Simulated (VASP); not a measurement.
# LiFeP (P4/nmm) in VASP: single point with LDA

Aim: the single point of LiFeP with LDA.

Everything below comes from runs of VASP 6.6.1. Logs are shortened: lines on timing, memory, paths and dates and some standing lists are left out, and cuts for length are marked.

### 1 The cell of the first run

Symmetry: P4/nmm, No. 129, tetragonal system. Conventional cell: a = 3.667 Å, b = 3.667 Å, c = 5.829 Å, α = 90.00°, β = 90.00°, γ = 90.00°. Li (site symmetry 4mm) has 6 P at 2.66 to 3.17 Å and 4 Fe at 2.71 Å and 4 Li at 3.17 Å within 3.5 Å. Fe (site symmetry -4m2) has 4 P at 2.18 Å and 4 Fe at 2.59 Å and 4 Li at 2.71 Å within 2.9 Å. P (site symmetry 4mm) has 4 Fe at 2.18 Å and 5 Li at 2.66 to 2.72 Å within 2.9 Å.

### 2 Single point, LDA

File INCAR:

```
SYSTEM = LiFeP
PREC = Accurate
ENCUT = 520
EDIFF = 1E-7
ISMEAR = -1
SIGMA = 0.05
LREAL = .False.
LASPH = .True.
NELM = 60
ALGO = Normal
ISIF = 2
LWAVE = .False.
LCHARG = .False.
GGA = CA
NBANDS = 25
```

File KPOINTS:

```
Automatic mesh
0
Gamma
  10 10 6
  0 0 0
```

File POSCAR:

```
LiFeP
1.0
    3.6669254000      0.0000000000      0.0000000000
    0.0000000000      3.6669254000      0.0000000000
    0.0000000000      0.0000000000      5.8293035200
Li Fe P
2 2 2
Direct
    0.0000000000      0.5000000000      0.6568217538
    0.5000000000      0.0000000000      0.3431782462
    0.0000000000      0.0000000000      0.0000000000
    0.5000000000      0.5000000000      0.0000000000
    0.5000000000      0.0000000000      0.7987643852
    0.0000000000      0.5000000000      0.2012356148
```

Potentials or basis: VASP PAW LDA potentials, release 64 (Li_sv, Fe, P).

Run with:

```console
$ cat potpaw_LDA.64/Li_sv/POTCAR potpaw_LDA.64/Fe/POTCAR potpaw_LDA.64/P/POTCAR > POTCAR
$ mpirun -np 1 vasp_std > vasp.out
```

OUTCAR:

```text
SYSTEM = LiFeP
   PREC = Accurate
   ENCUT = 520
   EDIFF = 1E-7
   ISMEAR = -1
   LREAL = .False.
   LASPH = .True.
   NELM = 60
   ISIF = 2
   GGA = CA

 ion  position               nearest neighbor table
   1  0.000  0.500  0.657-   6 2.66   4 2.71   3 2.71   3 2.71   4 2.71   5 2.72   5 2.72   5 2.72
                             5 2.72
   2  0.500  0.000  0.343-   5 2.66   4 2.71   3 2.71   4 2.71   3 2.71   6 2.72   6 2.72   6 2.72
                             6 2.72
   3  0.000  0.000  0.000-   5 2.18   6 2.18   6 2.18   5 2.18   4 2.59   4 2.59   4 2.59   4 2.59
                             2 2.71   1 2.71   2 2.71   1 2.71
   4  0.500  0.500  0.000-   5 2.18   6 2.18   5 2.18   6 2.18   3 2.59   3 2.59   3 2.59   3 2.59
                             1 2.71   2 2.71   2 2.71   1 2.71
   5  0.500  0.000  0.799-   3 2.18   4 2.18   4 2.18   3 2.18   2 2.66   1 2.72   1 2.72   1 2.72
                             1 2.72
   6  0.000  0.500  0.201-   3 2.18   4 2.18   3 2.18   4 2.18   1 2.66   2 2.72   2 2.72   2 2.72
                             2 2.72

  LATTYP: Found a simple tetragonal cell.
 ALAT       =     3.6669254000
 C/A-ratio  =     1.5896978760

  Lattice vectors:

 A1 = (   3.6669254000,   0.0000000000,   0.0000000000)
 A2 = (   0.0000000000,   3.6669254000,   0.0000000000)
 A3 = (   0.0000000000,   0.0000000000,   5.8293035200)

Analysis of symmetry for initial positions (statically):
=====================================================================
 Subroutine PRICEL returns:
 Original cell was already a primitive cell.

 Routine SETGRP: Setting up the symmetry group for a
 simple tetragonal supercell.

 Subroutine GETGRP returns: Found 16 space group operations
 (whereof  8 operations were pure point group operations)
 out of a pool of 16 trial point group operations.

The static configuration has the point symmetry D_2d.
 The point group associated with its full space group is D_4h.

Analysis of symmetry for dynamics (positions and initial velocities):
=====================================================================
 Subroutine PRICEL returns:
 Original cell was already a primitive cell.

 Routine SETGRP: Setting up the symmetry group for a
 simple tetragonal supercell.

 Subroutine GETGRP returns: Found 16 space group operations
 (whereof  8 operations were pure point group operations)
 out of a pool of 16 trial point group operations.

The dynamic configuration has the point symmetry D_2d.
 The point group associated with its full space group is D_4h.

 Subroutine INISYM returns: Found 16 space group operations
 (whereof  8 operations are pure point group operations),
 and found     1 'primitive' translations

----------------------------------------------------------------------------------------

                                     Primitive cell

  volume of cell :      78.3828

  direct lattice vectors                    reciprocal lattice vectors
     3.666925400  0.000000000  0.000000000     0.272708029  0.000000000  0.000000000
     0.000000000  3.666925400  0.000000000     0.000000000  0.272708029  0.000000000
     0.000000000  0.000000000  5.829303520     0.000000000  0.000000000  0.171547080

  length of vectors
     3.666925400  3.666925400  5.829303520     0.272708029  0.272708029  0.171547080

  position of ions in fractional coordinates (direct lattice)
     0.000000000  0.500000000  0.656821754
     0.500000000  0.000000000  0.343178246
     0.000000000  0.000000000  0.000000000
     0.500000000  0.500000000  0.000000000
     0.500000000  0.000000000  0.798764385
     0.000000000  0.500000000  0.201235615

  ion indices of the primitive-cell ions
   primitive index   ion index
                 1           1
                 2           2
                 3           3
                 4           4
                 5           5
                 6           6

----------------------------------------------------------------------------------------

 KPOINTS: Automatic mesh

Automatic generation of k-mesh.
 Grid dimensions read from file:
 generate k-points for:   10   10    6

 Generating k-lattice:

  Cartesian coordinates                     Fractional coordinates (reciprocal lattice)
     0.027270803  0.000000000  0.000000000     0.100000000  0.000000000  0.000000000
     0.000000000  0.027270803  0.000000000     0.000000000  0.100000000  0.000000000
     0.000000000  0.000000000  0.028591180     0.000000000  0.000000000  0.166666667

  Length of vectors
     0.027270803  0.027270803  0.028591180

  Shift w.r.t. Gamma in fractional coordinates (k-lattice)
     0.000000000  0.000000000  0.000000000

 Subroutine IBZKPT returns following result:
 ===========================================

 Found     84 irreducible k-points:

 Following reciprocal coordinates:
            Coordinates               Weight
  0.000000  0.000000  0.000000      1.000000
  0.100000  0.000000  0.000000      4.000000
  0.200000  0.000000  0.000000      4.000000
  0.300000  0.000000  0.000000      4.000000
  0.400000  0.000000  0.000000      4.000000
  0.500000  0.000000  0.000000      2.000000
[... 16 lines left out ...]
  0.100000  0.000000  0.166667      8.000000
  0.200000  0.000000  0.166667      8.000000
 [... further k-points ...]
   k-points           NKPTS =     84   k-points in BZ     NKDIM =     84   number of bands    NBANDS=     25
   number of dos      NEDOS =    301   number of ions     NIONS =      6
   total plane-waves  NPLWV =  37632
   dimension x,y,z NGX =    28 NGY =   28 NGZ =   48
   dimension x,y,z NGXF=    56 NGYF=   56 NGZF=   96
   ions per type =               2   2   2
   NGX,Y,Z   is equivalent  to a cutoff of  12.69, 12.69, 13.69 a.u.
   NGXF,Y,Z  is equivalent  to a cutoff of  25.39, 25.39, 27.38 a.u.
 SYSTEM =  LiFeP
   PREC   = accura    normal or accurate (medium, high low for compatibility)
   ISTART =      0    job   : 0-new  1-cont  2-samecut
   ICHARG =      2    charge: 1-file 2-atom 10-const
   ISPIN  =      1    spin polarized calculation?
   LNONCOLLINEAR =      F non collinear calculations
   LSORBIT =      F    spin-orbit coupling
   LASPH  =      T    aspherical Exc in radial PAW
   ENCUT  =  520.0 eV  38.22 Ry    6.18 a.u.   6.82  6.82 10.84*2*pi/ulx,y,z
   NELM   =     60;   NELMIN=  2; NELMDL= -5     # of ELM steps
   EDIFF  = 0.1E-06   stopping-criterion for ELM
   LREAL  =      F    real-space projection
   EDIFFG = 0.1E-05   stopping-criterion for IOM
   NSW    =      0    number of steps for IOM
   IBRION =     -1    ionic relax: 0-MD 1-quasi-New 2-CG
   NFREE  =      0    steps in history (QN), initial steepest desc. (CG)
   ISIF   =      2    stress and relaxation
   ISYM   =      2    0-nonsym 1-usesym 2-fastsym
   POTIM  = 0.5000    time-step for ionic-motion
   TEBEG  =    0.0;   TEEND  =   0.0 temperature during run
   PSTRESS=    0.0 pullay stress
   NELECT =      32.0000    total number of electrons
   NUPDOWN=      -1.0000    fix difference up-down
   EMIN   =  10.00;   EMAX   =-10.00  energy-range for DOS
   EFERMI =   0.00;   METHOD = LEGACY
   ISMEAR =    -1;   SIGMA  =   0.05  broadening in eV -4-tet -1-fermi 0-gaus
   EFERMI_NEDOS =   21; number of points for ismear=-14 and -15
   IALGO  =     38    algorithm
   IMIX   =      4    mixing-type and parameters
     AMIX     =   0.40;   BMIX     =  1.00
     AMIX_MAG =   1.60;   BMIX_MAG =  1.00
  volume/ion in A,a.u.               =      13.06        88.16
  Fermi-wavevector in a.u.,A,eV,Ry     =   1.214464  2.295004 20.067534  1.474922
  Thomas-Fermi vector in A             =   2.349883
   LORBIT       =      0    0 simple, 1 ext, 2 COOP (PROOUT), +10 PAW based schemes
   GGA     = CA    functional components
   LHFCALC =     F    Hartree Fock is set to
   AEXX    =    0.0000 exact exchange contribution
   IVDW    =     0    specifies the selected vdW correction
   LEPSILON=     F    determine dielectric tensor
   LRPA    =     F    only Hartree local field effects (RPA)
 non-spin polarized calculation
  energy-cutoff  :      520.00
  volume of cell :       78.38
 maximum number of plane-waves:      2140
 NGX is ok and might be reduce to    28
   NGX = 13   NGY = 13   NGZ = 21

 number of electron      31.9999976 magnetization

 Free energy of the ion-electron system (eV)
  ---------------------------------------------------
  ext. energy  EPLUGINS =         0.00000000
  ---------------------------------------------------
  free energy    TOTEN  =       -39.42170659 eV

  energy without entropy =      -39.39752854  energy(sigma->0) =      -39.40961757

 E-fermi :   5.4942     XC(G=0): -10.7300

 val. band max:        5.4937953181   @ k =   0.4000   0.4000   0.1667
 cond. band min:       5.4968682306   @ k =   0.1000   0.0000   0.0000
 fundamental gap:      0.0030729125
 Fermi energy:         5.4942318370

 k-point     1 :       0.0000    0.0000    0.0000
  band No.  band energies     occupation
      1     -39.4805      2.00000
      2     -39.4708      2.00000
      3      -6.9674      2.00000
      4      -4.9594      2.00000
      5      -0.0744      2.00000
      6       0.7342      2.00000
[... 17 lines left out ...]
     24      11.4621      0.00000
     25      11.5082      0.00000

 k-point     2 :       0.1000    0.0000    0.0000
  band No.  band energies     occupation
      1     -39.4802      2.00000
      2     -39.4710      2.00000
      3      -6.8857      2.00000
      4      -4.9487      2.00000
      5       0.0020      2.00000
      6       0.7878      2.00000
[... 17 lines left out ...]
     24      11.6343      0.00000
     25      11.7160      0.00000

 k-point     3 :       0.2000    0.0000    0.0000
  band No.  band energies     occupation
      1     -39.4792      2.00000
      2     -39.4714      2.00000
      3      -6.6499      2.00000
      4      -4.9354      2.00000
      5       0.2135      2.00000
      6       0.8966      2.00000
[... 17 lines left out ...]
     24      12.1061      0.00000
     25      12.4786      0.00000

 k-point     4 :       0.3000    0.0000    0.0000
  band No.  band energies     occupation
      1     -39.4779      2.00000
      2     -39.4722      2.00000
      3      -6.2895      2.00000
      4      -4.9732      2.00000
      5       0.4542      2.00000
      6       0.7997      2.00000
[... 17 lines left out ...]
     24      12.4257      0.00000
     25      12.8150      0.00000

 k-point     5 :       0.4000    0.0000    0.0000
  band No.  band energies     occupation
      1     -39.4763      2.00000
      2     -39.4733      2.00000
      3      -5.8594      2.00000
      4      -5.1316      2.00000
      5       0.4320      2.00000
      6       0.4849      2.00000
[... 17 lines left out ...]
     24      12.3367      0.00000
     25      12.6279      0.00000

 k-point     6 :       0.5000    0.0000    0.0000
  band No.  band energies     occupation
      1     -39.4747      2.00000
      2     -39.4747      2.00000
      3      -5.4427      2.00000
      4      -5.4427      2.00000
      5       0.3526      2.00000
      6       0.3526      2.00000
[... 17 lines left out ...]
     24      12.3116      0.00000
     25      12.7061      0.00000
[... 393 lines left out ...]
 k-point    21 :       0.5000    0.5000    0.0000
  band No.  band energies     occupation
      1     -39.4739      2.00000
      2     -39.4739      2.00000
      3      -4.6782      2.00000
      4      -4.6782      2.00000
      5      -0.5306      2.00000
      6      -0.5306      2.00000
[... 17 lines left out ...]
     24      10.9454      0.00000
     25      14.8079      0.00000

 k-point    22 :       0.0000    0.0000    0.1667
  band No.  band energies     occupation
      1     -39.4805      2.00000
      2     -39.4708      2.00000
      3      -6.9409      2.00000
      4      -5.0305      2.00000
      5       0.0027      2.00000
      6       0.7930      2.00000
[... 17 lines left out ...]
     24      11.5131      0.00000
     25      11.8450      0.00000

 k-point    23 :       0.1000    0.0000    0.1667
  band No.  band energies     occupation
      1     -39.4802      2.00000
      2     -39.4710      2.00000
      3      -6.8595      2.00000
      4      -5.0164      2.00000
      5       0.0694      2.00000
      6       0.8396      2.00000
[... 17 lines left out ...]
     24      11.9507      0.00000
     25      11.9608      0.00000

 k-point    24 :       0.2000    0.0000    0.1667
  band No.  band energies     occupation
      1     -39.4792      2.00000
      2     -39.4714      2.00000
      3      -6.6247      2.00000
      4      -4.9925      2.00000
      5       0.2397      2.00000
      6       0.9027      2.00000
[... 17 lines left out ...]
     24      12.1657      0.00000
     25      12.4428      0.00000

 [... further k-points ...]
[... 5 lines left out ...]
  --------------------------------------------------------------------------------------
  -------------------------------------------------------------------------------------
  Total       -1.7074228     -1.7074228     -1.3203882      0.0000000      0.0000000     -0.0000000
  in kB      -34.9004347    -34.9004347    -26.9892865      0.0000000      0.0000000     -0.0000000
  external PRESSURE =     -32.2633853 kB  Pullay stress =       0.0000000 kB

 VOLUME and BASIS-vectors are now :
 -----------------------------------------------------------------------------
  energy-cutoff  :      520.00
  volume of cell :       78.38
      direct lattice vectors                 reciprocal lattice vectors
     3.666925400  0.000000000  0.000000000     0.272708029  0.000000000  0.000000000
     0.000000000  3.666925400  0.000000000     0.000000000  0.272708029  0.000000000
     0.000000000  0.000000000  5.829303520     0.000000000  0.000000000  0.171547080

 POSITION                                       TOTAL-FORCE (eV/Angst)
 -----------------------------------------------------------------------------------
      0.00000      1.83346      3.82881        -0.000000      0.000000      0.002698
      1.83346      0.00000      2.00049        -0.000000      0.000000     -0.002698
      0.00000      0.00000      0.00000        -0.000000     -0.000000      0.000000
      1.83346      1.83346      0.00000         0.000000      0.000000      0.000000
      1.83346      0.00000      4.65624        -0.000000      0.000000     -0.055780
      0.00000      1.83346      1.17306        -0.000000     -0.000000      0.055780
 -----------------------------------------------------------------------------------
    total drift:                                0.000000      0.000000     -0.000000

  FREE ENERGIE OF THE ION-ELECTRON SYSTEM (eV)
  ---------------------------------------------------
  free  energy   TOTEN  =       -39.4217065949 eV

  energy  without entropy=      -39.3975285395  energy(sigma->0) =      -39.40961757
```

Wall time 2.4 min (1 thread of Intel Xeon Platinum 8259CL at 2.50GHz (Skylake/Cascade Lake), shared host); peak memory 0.26 GiB.

Results:

```yaml
Free_energy: -39.4217 eV
Largest_force: 0.056 eV/Å
Band_gap_on_the_k_mesh: zero (band 16 reaches 5.80 eV, above the bottom of band 17 at 5.21 eV)
```

Forces in eV/Å, atoms in the order of the input:
```
Li   0.000  0.000  0.003
Li   0.000  0.000 -0.003
Fe   0.000  0.000  0.000
Fe   0.000  0.000  0.000
P    0.000  0.000 -0.056
P    0.000  0.000  0.056
```

Levels at points of the mesh, in eV from the Fermi level:
```
           k point  band 13  band 14  band 15  band 16  band 17  band 18  band 19  band 20
(0.00, 0.00, 0.00)    -0.66     0.08     0.17     0.17     1.00     2.50     3.68     3.68
(0.50, 0.00, 0.00)    -1.27    -1.27    -0.55    -0.55     1.11     1.11     2.47     2.47
(0.50, 0.50, 0.00)    -1.95    -1.95    -0.57    -0.57    -0.29    -0.29     1.17     1.17
(0.00, 0.00, 0.50)    -0.12     0.08     0.30     0.30     0.39     1.00     2.84     2.84
(0.50, 0.00, 0.50)    -1.25    -1.25    -0.92    -0.92     2.07     2.07     2.68     2.68
(0.50, 0.50, 0.50)    -1.79    -1.79    -0.99    -0.99    -0.29    -0.29     1.43     1.43
```

Caveat: the cutoff is under 1.25 times the usual one of these potentials, so pressure, stress and relaxed cells hold a basis-set (Pulay) error.
